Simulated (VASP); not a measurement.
# LiPb (P4/mmm) in VASP: further runs, part 2 of 2

VASP 6.6.1.

## 4. Single point, r2SCAN (strain +0.0150 x Voigt [1, 1, 0, 0, 0, 0])

POSCAR

```
LiPb
1.0
    3.5748300000      0.0000000000      0.0000000000
    0.0000000000      3.5748300000      0.0000000000
    0.0000000000      0.0000000000      3.5220000000
Li Pb
1 1
Direct
    0.5000000000      0.5000000000      0.5000000000
    0.0000000000      0.0000000000      0.0000000000
```

INCAR.step1

```
SYSTEM = LiPb
  PREC = Accurate
  ENCUT = 520
  ISMEAR = 0
  SIGMA = 0.15
  LREAL = .FALSE.
  LASPH = .TRUE.
  NELM = 80
  NBANDS = 16
  GGA = PE
  ALGO = Normal
  EDIFF = 1E-4
  LWAVE = .TRUE.
  LCHARG = .FALSE.
```

INCAR.step2

```
SYSTEM = LiPb
  PREC = Accurate
  ENCUT = 520
  EDIFF = 1E-6
  ISMEAR = 0
  SIGMA = 0.15
  LREAL = .FALSE.
  LASPH = .TRUE.
  NELM = 80
  ALGO = Normal
  ISIF = 2
  LWAVE = .FALSE.
  LCHARG = .FALSE.
  METAGGA = R2SCAN
  LMIXTAU = .TRUE.
  NBANDS = 16
  ISTART = 1
```

KPOINTS

```
Automatic mesh
0
G
  14 14 14
  0 0 0
```

Launch:

```bash
$ cat potpaw_PBE.64/Li_sv/POTCAR potpaw_PBE.64/Pb_d/POTCAR > POTCAR
$ cp INCAR.step1 INCAR
$ mpirun -np 1 vasp_std > vasp.out
$ cp INCAR.step2 INCAR
$ mpirun -np 1 vasp_std > vasp.out
```

It took 12 min on 1 thread of Oxide Virtual Turin-like, shared host; peak memory 0.29 GiB.

Results (log left out):

| Quantity | Value |
| --- | --- |
| Free energy | -59.3344 eV |
| Band gap on the k mesh | zero (an odd number of electrons rules out a gap without spin polarisation) |

Levels at points of the mesh, in eV from the Fermi level:
```csv
k point,band 7,band 8,band 9,band 10,band 11,band 12
"(0.00, 0.00, 0.00)",-10.98,2.31,2.31,2.66,6.14,6.65
"(0.50, 0.00, 0.00)",-9.42,-4.14,4.59,4.95,6.60,7.87
"(0.50, 0.50, 0.00)",-7.68,-2.94,-2.94,2.61,6.84,9.49
"(0.00, 0.00, 0.50)",-9.29,-4.13,4.70,4.70,6.45,7.95
"(0.50, 0.00, 0.50)",-7.54,-2.93,-2.85,2.70,6.59,9.25
"(0.50, 0.50, 0.50)",-5.92,-0.80,-0.67,-0.67,2.82,2.86
```

Caveat: the cell differs from its parent crystal (strain +0.0150 x Voigt [1, 1, 0, 0, 0, 0]); the cutoff is under 1.25 times the usual one of these potentials, so pressure, stress and relaxed cells hold a basis-set (Pulay) error; the PAW data sets were made with another functional, which shifts forces and pressure a little; spin-orbit coupling is left out, which moves the levels of the heavy elements.

## 5. Single point, r2SCAN (strain +0.0175 x Voigt [1, 1, 0, 0, 0, 0])

POSCAR

```
LiPb
1.0
    3.5836350000      0.0000000000      0.0000000000
    0.0000000000      3.5836350000      0.0000000000
    0.0000000000      0.0000000000      3.5220000000
Li Pb
1 1
Direct
    0.5000000000      0.5000000000      0.5000000000
    0.0000000000      0.0000000000      0.0000000000
```

INCAR.step1

```
SYSTEM = LiPb
PREC = Accurate ; ENCUT = 520
ISMEAR = 0 ; SIGMA = 0.15
LREAL = .False. ; LASPH = .True.
NELM = 80 ; NBANDS = 16
GGA = PE ; ALGO = Normal
EDIFF = 1E-4 ; LWAVE = .True.
LCHARG = .False.
```

INCAR.step2

```
SYSTEM = LiPb
PREC = Accurate ; ENCUT = 520
EDIFF = 1E-6 ; ISMEAR = 0
SIGMA = 0.15 ; LREAL = .False.
LASPH = .True. ; NELM = 80
ALGO = Normal ; ISIF = 2
LWAVE = .False. ; LCHARG = .True.
METAGGA = R2SCAN ; LMIXTAU = .True.
LELF = .True. ; LVHAR = .True.
NBANDS = 16 ; ISTART = 1
```

KPOINTS

```
regular mesh
0
Gamma
  14 14 14
  0 0 0
```

Potentials or basis: VASP PAW PBE potentials, release 64 (Li_sv, Pb_d).

Launch:

```bash
$ cat potpaw_PBE.64/Li_sv/POTCAR potpaw_PBE.64/Pb_d/POTCAR > POTCAR
$ cp INCAR.step1 INCAR
$ mpirun -np 1 vasp_std > vasp.out
$ cp INCAR.step2 INCAR
$ mpirun -np 1 vasp_std > vasp.out
```

OUTCAR:

```text
SYSTEM = LiPb
   PREC = Accurate
   ENCUT = 520
   EDIFF = 1E-6
   ISMEAR = 0
   LREAL = .False.
   LASPH = .True.
   NELM = 80
   ISIF = 2
   METAGGA = R2SCAN
   ISTART = 1

 ion  position               nearest neighbor table
   1  0.500  0.500  0.500-   2 3.09   2 3.09   2 3.09   2 3.09   2 3.09   2 3.09   2 3.09   2 3.09

   2  0.000  0.000  0.000-   1 3.09   1 3.09   1 3.09   1 3.09   1 3.09   1 3.09   1 3.09   1 3.09

  LATTYP: Found a simple tetragonal cell.
 ALAT       =     3.5836350000
 C/A-ratio  =     0.9828009828

  Lattice vectors:

 A1 = (   3.5836350000,   0.0000000000,   0.0000000000)
 A2 = (   0.0000000000,   3.5836350000,   0.0000000000)
 A3 = (   0.0000000000,   0.0000000000,   3.5220000000)

Analysis of symmetry for initial positions (statically):
=====================================================================
 Subroutine PRICEL returns:
 Original cell was already a primitive cell.

 Routine SETGRP: Setting up the symmetry group for a
 simple tetragonal supercell.

 Subroutine GETGRP returns: Found 16 space group operations
 (whereof 16 operations were pure point group operations)
 out of a pool of 16 trial point group operations.

[... 163 lines left out ...]
 E-fermi :   5.3134     XC(G=0): -10.0917

 val. band max:        5.2997080360   @ k =   0.3571   0.3571   0.5000
 cond. band min:       5.3152337793   @ k =   0.5000   0.2143   0.2857
 fundamental gap:      0.0155257434
 Fermi energy:         5.3133875071

 k-point     1 :       0.0000    0.0000    0.0000
  band No.  band energies     occupation
      1     -43.2048      2.00000
      2     -12.1528      2.00000
      3     -12.1331      2.00000
      4     -11.8967      2.00000
      5     -11.8895      2.00000
      6     -11.8895      2.00000
[... 433 lines left out ...]
      3     -11.9963      2.00000
      4     -11.9467      2.00000
      5     -11.9177      2.00000
      6     -11.9123      2.00000
[... 8 lines left out ...]
     15      17.1350      0.00000
     16      19.3878      0.00000

 [... further k-points ...]

------------------------ aborting loop because EDIFF is reached ----------------------------------------

  FORCE on cell =-STRESS in cart. coord.  units (eV):
  Direction    XX          YY          ZZ          XY          YZ          ZX
  --------------------------------------------------------------------------------------
  -------------------------------------------------------------------------------------
  Total       -0.2923605     -0.2923605     -0.1244943      0.0000000      0.0000000      0.0000000
  in kB      -10.3560072    -10.3560072     -4.4098420      0.0000000      0.0000000      0.0000000
  external PRESSURE =      -8.3739521 kB  Pullay stress =       0.0000000 kB

 VOLUME and BASIS-vectors are now :
 -----------------------------------------------------------------------------
  energy-cutoff  :      520.00
  volume of cell :       45.23
      direct lattice vectors                 reciprocal lattice vectors
     3.583635000  0.000000000  0.000000000     0.279046276  0.000000000  0.000000000
     0.000000000  3.583635000  0.000000000     0.000000000  0.279046276  0.000000000
     0.000000000  0.000000000  3.522000000     0.000000000  0.000000000  0.283929585

 POSITION                                       TOTAL-FORCE (eV/Angst)
 -----------------------------------------------------------------------------------
      1.79182      1.79182      1.76100         0.000000      0.000000      0.000000
      0.00000      0.00000      0.00000         0.000000      0.000000      0.000000
 -----------------------------------------------------------------------------------
    total drift:                                0.000000      0.000000      0.000000

  FREE ENERGIE OF THE ION-ELECTRON SYSTEM (eV)
  ---------------------------------------------------
  free  energy   TOTEN  =       -59.3332509953 eV

  energy  without entropy=      -59.3257785088  energy(sigma->0) =      -59.32951475
```

OUTCAR.step1:

```text
SYSTEM = LiPb
   PREC = Accurate
   ENCUT = 520
   ISMEAR = 0
   LREAL = .False.
   LASPH = .True.
[... 680 lines left out ...]
      1.79182      1.79182      1.76100         0.000000      0.000000      0.000000
      0.00000      0.00000      0.00000         0.000000      0.000000      0.000000
 -----------------------------------------------------------------------------------
    total drift:                                0.000000      0.000000      0.000000

  FREE ENERGIE OF THE ION-ELECTRON SYSTEM (eV)
  ---------------------------------------------------
  free  energy   TOTEN  =        -6.0295915513 eV

  energy  without entropy=       -6.0222710012  energy(sigma->0) =       -6.02593128
```

Wall time 12 min (1 thread of Oxide Virtual Turin-like, shared host); peak memory 0.29 GiB.

Results:

* Free energy: -59.3333 eV
* Band gap on the k mesh: zero (an odd number of electrons rules out a gap without spin polarisation)

Caveat: the cell differs from its parent crystal (strain +0.0175 x Voigt [1, 1, 0, 0, 0, 0]); the cutoff is under 1.25 times the usual one of these potentials, so pressure, stress and relaxed cells hold a basis-set (Pulay) error; the PAW data sets were made with another functional, which shifts forces and pressure a little; spin-orbit coupling is left out, which moves the levels of the heavy elements.

## 6. The runs side by side

| cell | gap on the mesh (eV) |
| --- | --- |
| a = 3.540, b = 3.540, c = 3.522 Å, 2 atoms | none |
| a = 3.557, b = 3.557, c = 3.522 Å, 2 atoms | none |
| a = 3.575, b = 3.575, c = 3.522 Å, 2 atoms | none |
| a = 3.584, b = 3.584, c = 3.522 Å, 2 atoms | none |

Alike in all rows: task single point; level r2SCAN; potentials or basis VASP PAW PBE potentials, release 64 (Li_sv, Pb_d); no spin polarisation; k mesh 14 × 14 × 14; cutoff (eV) 520; smearing gaussian 0.15 eV.

Caveats: the cutoff is under 1.25 times the usual one of these potentials, so pressure, stress and relaxed cells hold a basis-set (Pulay) error; the PAW data sets were made with another functional, which shifts forces and pressure a little; spin-orbit coupling is left out, which moves the levels of the heavy elements.

Absolute energies hang on the potentials; compare differences alone.

The gap in the log of VASP goes by the Fermi energy; the results here count the filled bands.